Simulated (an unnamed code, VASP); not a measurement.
## SnTe: VASP beside the unnamed code

Aim: how closely do two programs agree when they are given the same cell, functional and k mesh? The cell is taken from a series of runs on this material, whose earlier steps may have relaxed, scaled, displaced or heated it; both programs get it as it stands.

Program: the unnamed code. Level of theory: plane waves, with VASP 6.6.1 beside it; PBEsol. Results are calculated unless marked as measured.

### Step 1. Set-up

Symmetry: F-43m, No. 216, cubic system. The conventional cell has a = 7.222 Å, b = 7.222 Å, c = 7.222 Å, α = 90.00°, β = 90.00°, γ = 90.00°. Nearest to Sn lie 4 Te at 3.13 Å. Nearest to Te lie 4 Sn at 3.13 Å. Farther neighbours and most contacts between anions are not listed.

As a file:

```cif
data_structure
_symmetry_space_group_name_H-M 'P 1'
_symmetry_Int_Tables_number 1
_cell_length_a 5.1069
_cell_length_b 5.1069
_cell_length_c 5.1069
_cell_angle_alpha 60.000
_cell_angle_beta 60.000
_cell_angle_gamma 60.000
_cell_volume 94.18
loop_
_atom_site_label
_atom_site_type_symbol
_atom_site_fract_x
_atom_site_fract_y
_atom_site_fract_z
_atom_site_occupancy
Sn1 Sn 0.00000 0.00000 0.00000 1
Te2 Te 0.75000 0.75000 0.75000 1
```

### Step 2. VASP: single point, PBEsol, pair 1

A single point takes one fixed geometry, so differences don't come from the geometry; what else differs is listed under the comparison.

Lines of VASP's logs that name or quote its potential files are left out.

INCAR

```
SYSTEM = SnTe
PREC = Accurate
ENCUT = 500
EDIFF = 1E-06
NELM = 120
ISMEAR = 0
SIGMA = 0.1
LREAL = .FALSE.
ALGO = Normal
GGA = PS
NBANDS = 16
LORBIT = 11
LWAVE = .FALSE.
LCHARG = .FALSE.
ISIF = 2
LASPH = .TRUE.
GGA_COMPAT = .FALSE.
KPAR = 2
```

POSCAR

```
SnTe
1.0
    0.0000000000      3.6111460000      3.6111460000
    3.6111460000      0.0000000000      3.6111460000
    3.6111460000      3.6111460000      0.0000000000
Sn Te
1 1
Direct
    0.0000000000      0.0000000000      0.0000000000
    0.7500000000      0.7500000000      0.7500000000
```

KPOINTS

```
Automatic mesh
0
Gamma
4 4 4
0 0 0
```

The projector-augmented-wave data sets are Sn_d and Te (PBE family, release 64).

On the command line:

```bash
mpirun -np 2 vasp_std
```

Numbers of over 12 decimals in the logs are rounded to 6 here.

What it wrote:

```text
[banner, memory and clock lines left out]
running    2 mpi-ranks, on    1 nodes
 distrk:  each k-point on    1 cores,    2 groups
 distr:  one band on    1 cores,    1 groups

 POSCAR found type information on POSCAR SnTe
 POSCAR found :  2 types and       2 ions
|                                                                             |
|               ----> ADVICE to this user running VASP <----                  |
|                                                                             |
|     You enforced a specific xc type in the INCAR file but a different       |
|     [... a line on the potential file left out ...]
|     I HOPE YOU KNOW WHAT YOU ARE DOING!                                     |
|                                                                             |

 LDA part: xc-table for (Slater+PW92), standard interpolation
 POSCAR, INCAR and KPOINTS ok, starting setup
 FFT: planning ... GRIDC
 FFT: planning ... GRID_SOFT
 FFT: planning ... GRID
 WAVECAR not read
 entering main loop
       N       E                     dE             d eps       ncg     rms          rms(c)
DAV:   1     0.123714597625E+03    0.12371E+03   -0.89265E+03   256   0.118E+03
DAV:   2     0.302455198092E+01   -0.12069E+03   -0.11858E+03   272   0.308E+02
DAV:   3    -0.746173909934E+01   -0.10486E+02   -0.10467E+02   320   0.902E+01
DAV:   4    -0.774704402185E+01   -0.28530E+00   -0.28527E+00   328   0.163E+01
DAV:   5    -0.775991755490E+01   -0.12874E-01   -0.12873E-01   344   0.322E+00    0.440E+00
DAV:   6    -0.761999130696E+01    0.13993E+00   -0.38129E-01   328   0.323E+00    0.303E+00
DAV:   7    -0.761728268119E+01    0.27086E-02   -0.59959E-02   272   0.108E+00    0.121E+00
DAV:   8    -0.761698695743E+01    0.29572E-03   -0.86321E-03   320   0.604E-01    0.212E-01
DAV:   9    -0.761704584908E+01   -0.58892E-04   -0.29697E-03   320   0.308E-01    0.516E-02
DAV:  10    -0.761713653422E+01   -0.90685E-04   -0.60446E-04   304   0.145E-01    0.510E-02
DAV:  11    -0.761721118164E+01   -0.74647E-04   -0.16209E-04   304   0.578E-02    0.239E-02
DAV:  12    -0.761720833927E+01    0.28424E-05   -0.24457E-05   328   0.199E-02    0.562E-03
DAV:  13    -0.761721025729E+01   -0.19180E-05   -0.44269E-06   304   0.113E-02    0.912E-03
DAV:  14    -0.761721034499E+01   -0.87698E-07   -0.13128E-07   232   0.345E-03
   1 F= -.76172103E+01 E0= -.76137742E+01  d E =-.687234E-02
```

OUTCAR, selected parts (step 2):

```text
ion  position               nearest neighbor table
   1  0.000  0.000  0.000-   2 3.13   2 3.13   2 3.13   2 3.13
   2  0.750  0.750  0.750-   1 3.13   1 3.13   1 3.13   1 3.13

  LATTYP: Found a face centered cubic cell.
 ALAT       =     7.2222920000

 Subroutine GETGRP returns: Found 24 space group operations
 (whereof 24 operations were pure point group operations)

The static configuration has the point symmetry T_d .

 Found      8 irreducible k-points:

   k-points           NKPTS =      8   k-points in BZ     NKDIM =      8   number of bands    NBANDS=     16

   dimension x,y,z NGX =    40 NGY =   40 NGZ =   40
   dimension x,y,z NGXF=    80 NGYF=   80 NGZF=   80

   ENCUT  =  500.0 eV  36.75 Ry    6.06 a.u.   9.31  9.31  9.31*2*pi/ulx,y,z

   NELECT =      20.0000    total number of electrons

 k-points in reciprocal lattice and weights: Automatic mesh
   0.00000000  0.00000000  0.00000000       0.016
   0.25000000  0.00000000  0.00000000       0.125
   0.50000000  0.00000000  0.00000000       0.062
   0.25000000  0.25000000  0.00000000       0.094
   0.50000000  0.25000000  0.00000000       0.375
  -0.25000000  0.25000000  0.00000000       0.188
   0.50000000  0.50000000  0.00000000       0.047
  -0.25000000  0.50000000  0.25000000       0.094

 average (electrostatic) potential at core
       1-104.1149       2 -91.1202

 E-fermi :   3.0846

 k-point     1 :       0.0000    0.0000    0.0000
  band No.  band energies     occupation
    ...
      6      -8.5463      2.00000
      7      -2.1938      2.00000
      8       1.0797      2.00000
      9       1.0797      2.00000
     10       1.0797      2.00000
     11       4.0198      0.00000
     12       4.0198      0.00000
     13       4.0198      0.00000
     14       6.9888      0.00000
     15       9.4460      0.00000
    ...

 k-point     2 :       0.2500    0.0000    0.0000
  band No.  band energies     occupation
    ...
      6      -8.3073      2.00000
      7      -3.1669      2.00000
      8       0.7801      2.00000
      9       0.7801      2.00000
     10       1.1421      2.00000
     11       4.5118      0.00000
     12       4.5118      0.00000
     13       4.7303      0.00000
     14       8.2678      0.00000
     15       8.8485      0.00000
    ...

 k-point     3 :       0.5000    0.0000    0.0000
  band No.  band energies     occupation
    ...
      6      -8.0111      2.00000
      7      -3.9955      2.00000
      8       0.5484      2.00000
      9       0.5484      2.00000
     10       0.9485      2.00000
     11       4.8162      0.00000
     12       4.8162      0.00000
     13       6.3831      0.00000
     14       8.5578      0.00000
     15       9.2920      0.00000
    ...

  Total       -1.0012978     -1.0012978     -1.0012978      0.0000000      0.0000000     -0.0000000
  in kB      -17.0336882    -17.0336882    -17.0336882      0.0000000      0.0000000     -0.0000000
  external PRESSURE =     -17.0336882 kB  Pullay stress =       0.0000000 kB

  energy-cutoff  :      500.00
  volume of cell :       94.18
      direct lattice vectors                 reciprocal lattice vectors
     0.000000000  3.611146000  3.611146000    -0.138460201  0.138460201  0.138460201
     3.611146000  0.000000000  3.611146000     0.138460201 -0.138460201  0.138460201
     3.611146000  3.611146000  0.000000000     0.138460201  0.138460201 -0.138460201

 POSITION                                       TOTAL-FORCE (eV/Angst)
 -----------------------------------------------------------------------------------
      0.00000      0.00000      0.00000         0.000000     -0.000000     -0.000000
      5.41672      5.41672      5.41672        -0.000000      0.000000      0.000000
 -----------------------------------------------------------------------------------
    total drift:                                0.000000      0.000000      0.000000

  FREE ENERGIE OF THE ION-ELECTRON SYSTEM (eV)
  ---------------------------------------------------
  free  energy   TOTEN  =        -7.6172103450 eV

  energy  without entropy=       -7.6103380095  energy(sigma->0) =       -7.61377418

 total charge
# of ion       s       p       d       tot
------------------------------------------
    1        1.386   0.702   9.959  12.046
    2        1.396   1.934   0.016   3.346
--------------------------------------------------
tot          2.781   2.636   9.975  15.392

[... 3 further parts left out ...]
```

The run ends at a pressure of -1.70 GPa.

### Step 3. The unnamed code: single point, PBEsol, pair 1

The unnamed code runs on its PAW soft_1 files.

The same cell, functional, mesh and smearing now go to the unnamed code, which takes its cutoff from its data sets.

input.yaml

```yaml
crystal:
  lattice:
    - [0.0, 3.611146, 3.611146]
    - [3.611146, 0.0, 3.611146]
    - [3.611146, 3.611146, 0.0]
  atoms:
    - { symbol: Sn, position: [0.0, 0.0, 0.0] }
    - { symbol: Te, position: [0.75, 0.75, 0.75] }
kpoints:
  mp_grid: { grid: [4, 4, 4] }
hamiltonian:
  xc: pbesol
  pseudopotentials: { kind: paw, paw: { folder: soft_1 }, xc_functional: pbe }
scf:
  occupations: { method: gaussian, width: 0.1 }
output:
  forces: true
  stress: true
  eigenvalues: true
```

On the command line:

```bash
dft run input.yaml --threads 4 --pin off --max-ram 10240MiB --backend cpu --events-out ev --progress --plain --runs-dir out
```

What it wrote:

```text
Engine: dft, x86_64-unknown-linux-gnu
Pseudopotentials: kind: paw
Pseudopotential: Sn, paw, valence charge 14, recommended cutoff 420 eV (normal), soft_1/Sn.paw
Pseudopotential: Te, paw, valence charge 16, recommended cutoff 420 eV (normal), soft_1/Te.paw
Functional definition: PBEsol
  exchange = pbesol_x
  correlation = pbesol_c
Crystal: 2 atoms, lattice volume = 94.181 Å³
Basis set: ecut = 420 eV, 1837 PW (Γ), exchange–correlation on 72×72×72 points (8 copies of the dense FFT grid, shifted against one another)
Bands: 19, of which v1, the nominal top of the filled ones, is band 15 counted from 1 (14 counted from 0)
Symmetry: 24 space group operations
Space group: F-43m (ITA 216), of the structure as read, at distance tolerance 4.5e-5 Å
k-points: 8 of 64 (time reversal used)
Non-local potential: Sn, projectors of the file, l = 0: 2, l = 1: 2, l = 2: 2, l = 3: 1
Non-local potential: Te, projectors of the file, l = 0: 2, l = 1: 2, l = 2: 2, l = 3: 1
PAW form: soft (Blöchl's): semilocal exchange-correlation on the pseudo side does not see the compensation charge
PAW frozen core: Sn, regenerated for the run's functional, and the local potential with it (the file was generated under x = pbe(κ = 0.804, μ = 0.219515), c = pbe(β = 0.066725))
PAW frozen core: Te, regenerated for the run's functional, and the local potential with it (the file was generated under x = pbe(κ = 0.804, μ = 0.219515), c = pbe(β = 0.066725))
PAW one-centre angular grid: Sn, 590 points (default); XC on 64 Gauss nodes
PAW one-centre angular grid: Te, 590 points (default); XC on 64 Gauss nodes
Initial density: superposition of atomic densities (chi_scale 0.1, normalization cell, long waves kept (reshape's long-wave potential 0.00 eV rms))
Initial wavefunctions: pseudopotential atomic-orbital guess
Functional: x = pbesol(κ = 0.804, μ = 0.123457), c = pbesol(β = 0.046)
SCF iter   1: F=—  HF=-12851.334601 eV  |F-HF|=—  |Δ(HF+E_count)|=         —  Δρ=1.16e-2  dr2=2.47e-1  ethr=3.10e-3  ⟨swp⟩=6.5  Hψ=821  notcnv=0
preconditioner: auto → none  [insulator: Δε(μ)=0.200 eV  Ē_g=7.875 eV  σ=0.100 eV  W_gap=0.84  n_scr=14 (ndim 8)  ℏωp=12.1 eV  f_vac=0.162  D(μ)=0.54/eV (n_scr^D=0)  ε∞_Penn≈3.4]
SCF iter   2: F=—  HF=-12851.295907 eV  |F-HF|=—  |Δ(HF+E_count)|=   3.87e-2  Δρ=5.93e-3  dr2=5.25e-2  ethr=8.22e-4  ⟨swp⟩=3.0  Hψ=280  notcnv=0
preconditioner: auto → LDOS  [insulator: Δε(μ)=0.218 eV  Ē_g=7.739 eV  σ=0.100 eV  W_gap=0.61  n_scr=14 (ndim 8)  ℏωp=12.1 eV  f_vac=0.187  D(μ)=1.44/eV (n_scr^D=8)  ε∞_Penn≈3.4  β→1.0]
SCF iter   3: F=—  HF=-12851.284050 eV  |F-HF|=—  |Δ(HF+E_count)|=   1.19e-2  Δρ=1.90e-3  dr2=3.51e-3  ethr=1.75e-4  ⟨swp⟩=3.0  Hψ=284  notcnv=0
SCF iter   4: F=—  HF=-12851.284948 eV  |F-HF|=—  |Δ(HF+E_count)|=   8.98e-4  Δρ=6.46e-4  dr2=5.24e-4  ethr=1.17e-5  ⟨swp⟩=2.0  Hψ=271  notcnv=0
SCF iter   5: F=—  HF=-12851.285000 eV  |F-HF|=—  |Δ(HF+E_count)|=   5.24e-5  Δρ=1.56e-4  dr2=5.14e-5  ethr=1.75e-6  ⟨swp⟩=2.1  Hψ=269  notcnv=0
SCF iter   6: F=—  HF=-12851.285032 eV  |F-HF|=—  |Δ(HF+E_count)|=   3.18e-5  Δρ=3.30e-5  dr2=2.65e-6  ethr=1.71e-7  ⟨swp⟩=2.0  Hψ=193  notcnv=0
SCF iter   7: F=—  HF=-12851.285035 eV  |F-HF|=—  |Δ(HF+E_count)|=   2.35e-6  Δρ=1.91e-5  dr2=2.55e-7  ethr=8.83e-9  ⟨swp⟩=2.0  Hψ=234  notcnv=0
SCF iter   8: F=-12851.285035 eV  HF=-12851.285035 eV  |F-HF|=1.25e-8  |Δ(HF+E_count)|=   2.54e-8  Δρ=2.83e-6  dr2=6.57e-9  ethr=3.33e-10  ⟨swp⟩=7.9  Hψ=801  notcnv=0
SCF 1 converged in 8 iterations: F = -12851.285035 eV  dr2 = 6.57e-9
  greatest PAW one-centre occupation: 0.998 electrons in one spin orbital (limit 2), on the Te atom at site 1 (counted from 0), in its partial waves of l = 2
SCF converged after 8 iterations
Free energy (F): -12851.285035 eV
Harris-Foulkes:  -12851.285035 eV  (|F-HF|=1.25e-8)
Internal energy: -12851.278218 eV  (E = F + TS)
E sigma→0 (E₀):  -12851.281626 eV
Entropy (-TS):   -0.006817 eV (-3.408 meV/atom)
Fermi energy:    4.909704 eV
--- Per-component energies (eV) ---
  E_band       = -487.323222
  E_kinetic    = 336.842798
  E_local      = -3552.945210  (includes V_loc(G=0)·N_el)
  E_nonlocal   = 215.168353
  E_hartree    = 1705.118568
  E_xc         = -244.563625
  E_vxc        = -179.817603  (∫ρ·V_xc dr)
  E_paw        = -8887.499178  (= ΣΔE_a)
  E_vpaw       = -716.805684  (= ΣTr[D̂ρ^β])
  E_aug_tail   = 0.000373  (compensation charges beyond the density's cutoff)
  E_ewald      = -2424.059948
  E_core_change = 0.659651  (= ΣΔE_core)
  E_smearing   = -0.006817  (= −TS)
  E_closure    = 0.000000  (closes the sum)
  Σ components = -12851.285035   (vs F -12851.285035, Δ=0.00e0)
--- Forces (eV/Å), atoms counted from 1 ---
  atom   1  Sn     0.00000000     0.00000000     0.00000000
  atom   2  Te    -0.00000000     0.00000000     0.00000000
  max |Σ_I F_I| component: 2.22e-16 eV/Å
--- Stress (GPa, compression-positive) ---
       -1.693397       0.000000       0.000000
       -0.000000      -1.693397       0.000000
       -0.000000       0.000000      -1.693397
  P = ⅓ Tr σ = -1.6934 GPa (-16.934 kbar)
--- Band table (eV; the first three rows and the last of 8) ---
  k-point 0: bands = [... 11 lower, -0.3734, 2.9056, 2.9056, 2.9056, 5.8483, 5.8483, 5.8483, 8.8168]
  k-point 1: bands = [... 11 lower, -1.3429, 2.6065, 2.6065, 2.9677, 6.3400, 6.3400, 6.5565, 10.0965]
  k-point 2: bands = [... 11 lower, -2.1686, 2.3751, 2.3751, 2.7743, 6.6443, 6.6443, 8.2060, 10.3866]
  k-point 7: bands = [... 11 lower, -2.5041, 1.4506, 1.5393, 4.8608, 6.1664, 7.0345, 7.9432, 10.0833]
```

Wall time 1.7 s (4 threads of Intel Xeon 6975P-C (Granite Rapids), shared host); peak memory 0.39 GiB.

The run ends at a pressure of -1.69 GPa.

### Step 4. Differences

Known differences besides the potentials themselves: the data sets hold 30 valence electrons in the unnamed code (on its PAW soft_1 files) and 20 in VASP; the cutoff is 420 eV in the unnamed code and 500 eV in VASP; the unnamed code makes its cores anew for this functional, VASP keeps those of its PBE data sets. Total energies have different zeros and are not compared.

Compared:

```
      quantity  unnamed  VASP  difference
pressure (GPa)   -1.69  -1.70       +0.01
```

Our record labels this cell a metal in VASP alone; each run is judged by its own test, so with a small gap or wide smearing the label says little about the levels.

### Step 5. VASP: single point, PBEsol, pair 2

With cell and atoms fixed, the geometry can't cause a difference; cores, projectors, grids and the points listed under the comparison can. The cell compared in this pair holds 86.19 Å³, against 94.18 Å³ for the pair before.

INCAR, as its differences from that of step 2:

```diff
@@ -5,4 +5,4 @@
 NELM = 120
-ISMEAR = 0
-SIGMA = 0.1
+ISMEAR = 1
+SIGMA = 0.2
 LREAL = .FALSE.
```

POSCAR

```
SnTe
1.0
    0.0000000000      3.5059188713      3.5059188713
    3.5059188713      0.0000000000      3.5059188713
    3.5059188713      3.5059188713      0.0000000000
Sn Te
1 1
Direct
    0.0000000000      0.0000000000      0.0000000000
    0.7500000000      0.7500000000      0.7500000000
```

KPOINTS

```
Automatic mesh
0
Gamma
12 12 12
0 0 0
```

On the command line:

```bash
mpirun -np 2 vasp_std
```

What it wrote:

```text
[banner, memory and clock lines left out]
running    2 mpi-ranks, on    1 nodes
[...]
[... a notice as in an earlier step ...]

 LDA part: xc-table for (Slater+PW92), standard interpolation
 POSCAR, INCAR and KPOINTS ok, starting setup
[...]
entering main loop
       N       E                     dE             d eps       ncg     rms          rms(c)
DAV:   1     0.120207824505E+03    0.12021E+03   -0.91732E+03  2320   0.125E+03
DAV:   2     0.306821753884E+01   -0.11714E+03   -0.11495E+03  2464   0.314E+02
DAV:   3    -0.742317148629E+01   -0.10491E+02   -0.10389E+02  2936   0.895E+01
DAV:   4    -0.772223650877E+01   -0.29907E+00   -0.29902E+00  2752   0.165E+01
[...]
DAV:  11    -0.761730855156E+01   -0.74921E-04   -0.16546E-04  2600   0.671E-02    0.414E-02
DAV:  12    -0.761730693051E+01    0.16210E-05   -0.66551E-06  2920   0.169E-02    0.192E-02
DAV:  13    -0.761730708147E+01   -0.15096E-06   -0.30486E-06  2672   0.966E-03
   1 F= -.76173071E+01 E0= -.76172069E+01  d E =-.300677E-03
```

Parts of OUTCAR (step 5):

```text
  Total        0.4481347      0.4481347      0.4481347      0.0000000      0.0000000      0.0000000
  in kB        8.3307393      8.3307393      8.3307393      0.0000000      0.0000000      0.0000000
  external PRESSURE =       8.3307393 kB  Pullay stress =       0.0000000 kB

 POSITION                                       TOTAL-FORCE (eV/Angst)
 -----------------------------------------------------------------------------------
      0.00000      0.00000      0.00000        -0.000000      0.000000     -0.000000
      5.25888      5.25888      5.25888         0.000000     -0.000000      0.000000
 -----------------------------------------------------------------------------------
    total drift:                                0.000000      0.000000      0.000000

  FREE ENERGIE OF THE ION-ELECTRON SYSTEM (eV)
  ---------------------------------------------------
  free  energy   TOTEN  =        -7.6173070815 eV

  energy  without entropy=       -7.6170064046  energy(sigma->0) =       -7.61720686

[... 3 further parts left out ...]
[key lines of the parts left out:]
E-fermi :   3.8359
```

The run ends at a pressure of 0.83 GPa.

(Continued in part 2 of 2.)

[Lines on the potential files, build, host, timing and source positions are cut from VASP's logs without a mark.]

[Logs are printed without paths, hosts, clocks, repeated set-up lines and the standing remarks that a program may print on its own settings, such as how far it seeks lower states.]

[Hosts, paths, dates, database ids (printed as entryN), source tags and the programs' standing remarks are cut or masked in the printed files.]

[VASP runs that did not converge can be left out without a line of their own.]
